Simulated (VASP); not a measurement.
Wanted: the native input for a VASP 6.6.1 run.

```
Task                   : single point
Functional             : PBEsol
Potentials or basis    : VASP PAW PBE potentials, release 64 (K_sv, Ni, S)
Cutoff                 : 520 eV
k mesh                 : 14 × 14 × 14
Occupations            : gaussian, width 0.1 eV
Spin                   : no spin polarisation
Dipole correction      : no
Further INCAR settings : ALGO = Normal; EDIFF = 1e-06; NBANDS = 28
```

The structure of KNi2S2 lies in POSCAR:

```
KNi2S2
1.0
   -1.8579095165      1.8579095165      6.0301011199
    1.8579095165     -1.8579095165      6.0301011199
    1.8579095165      1.8579095165     -6.0301011199
K Ni S
1 2 2
Direct
    0.0000000000      0.0000000000      0.0000000000
    0.7500000000      0.2500000000      0.5000000000
    0.2500000000      0.7500000000      0.5000000000
    0.3502773980      0.3502773980      0.0000000000
    0.6497226020      0.6497226020      0.0000000000
```

One way to write it, as run:

INCAR

```
PREC = Accurate ; ENCUT = 520
EDIFF = 1E-6 ; ISMEAR = 0
SIGMA = 0.1 ; LREAL = F
LASPH = T ; NELM = 80
ALGO = Normal ; ISIF = 2
LWAVE = F ; LCHARG = T
GGA = PS ; LELF = T
LVHAR = T ; NBANDS = 28
```

KPOINTS

```
Automatic mesh
0
Gamma
  14 14 14
```

Potentials or basis: VASP PAW PBE potentials, release 64 (K_sv, Ni, S).

Launch:

```sh
$ cat potpaw_PBE.64/K_sv/POTCAR potpaw_PBE.64/Ni/POTCAR potpaw_PBE.64/S/POTCAR > POTCAR
$ mpirun -np 1 vasp_std > vasp.out
```

Results of the run:

| Item | Value |
| --- | --- |
| Pressure | 1.9 GPa |
| Largest force | 0.021 eV/Å |
| Band gap on the k mesh | zero (an odd number of electrons rules out a gap without spin polarisation) |

Caveat: the PAW data sets were made with another functional, which shifts forces and pressure a little; the run has no spin polarisation.

Run time: 11 min on 1 thread of Intel(R) Xeon(R) 6975P-C (Granite Rapids), on a shared host, peak memory 0.74 GiB.
